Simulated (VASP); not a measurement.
Wanted: the native input for a VASP 6.6.1 run.

| Property | Result |
| --- | --- |
| Task | single point |
| Functional | PBEsol |
| Potentials or basis | VASP PAW PBE potentials, release 64 (Sn_d, F) |
| Cutoff | 520 eV |
| k mesh | 8 × 8 × 8 |
| Occupations | gaussian, width 0.05 eV |
| Spin | no spin polarisation |
| Dipole correction | no |
| Further INCAR settings | ALGO = Normal; EDIFF = 1e-06; NBANDS = 29 |

The structure of SnF4 lies in POSCAR:

```
SnF4
1.0
   -1.8630000000      1.8630000000      4.1236000000
    1.8630000000     -1.8630000000      4.1236000000
    1.8630000000      1.8630000000     -4.1236000000
Sn F
1 4
Direct
    0.0000000000      0.0000000000      0.0000000000
    0.2370000000      0.2370000000      0.0000000000
    0.7630000000      0.7630000000      0.0000000000
    0.5000000000      0.0000000000      0.5000000000
    0.0000000000      0.5000000000      0.5000000000
```

This cell differs from its parent crystal: strain -0.080 along x and y, +0.040 along z.

One way to write it, as run:

INCAR

```
PREC = Accurate
ENCUT = 520
EDIFF = 1E-6
ISMEAR = 0
SIGMA = 0.05
LREAL = F
LASPH = T
NELM = 100
ALGO = Normal
ISIF = 2
LWAVE = F
LCHARG = F
GGA = PS
NBANDS = 29
```

KPOINTS

```
regular mesh
0
Gamma
  8 8 8
```

Potentials or basis: VASP PAW PBE potentials, release 64 (Sn_d, F).

Launch:

```console
$ cat potpaw_PBE.64/Sn_d/POTCAR potpaw_PBE.64/F/POTCAR > POTCAR
$ mpirun -np 1 vasp_std > vasp.out
```

Results of the run:

```yaml
Pressure: 27.8 GPa
Largest_force: 0.658 eV/Å
Band_gap_on_the_k_mesh: 2.99 eV, indirect (least direct gap 3.28 eV)
```

Caveat: the cell differs from its parent crystal (strain -0.080 along x and y, +0.040 along z); the PAW data sets were made with another functional, which shifts forces and pressure a little; spin-orbit coupling is left out, which moves the levels of the heavy elements.

Run time: 95 s on 1 thread of Intel Xeon 6975P-C (shared host), peak memory 0.25 GiB.
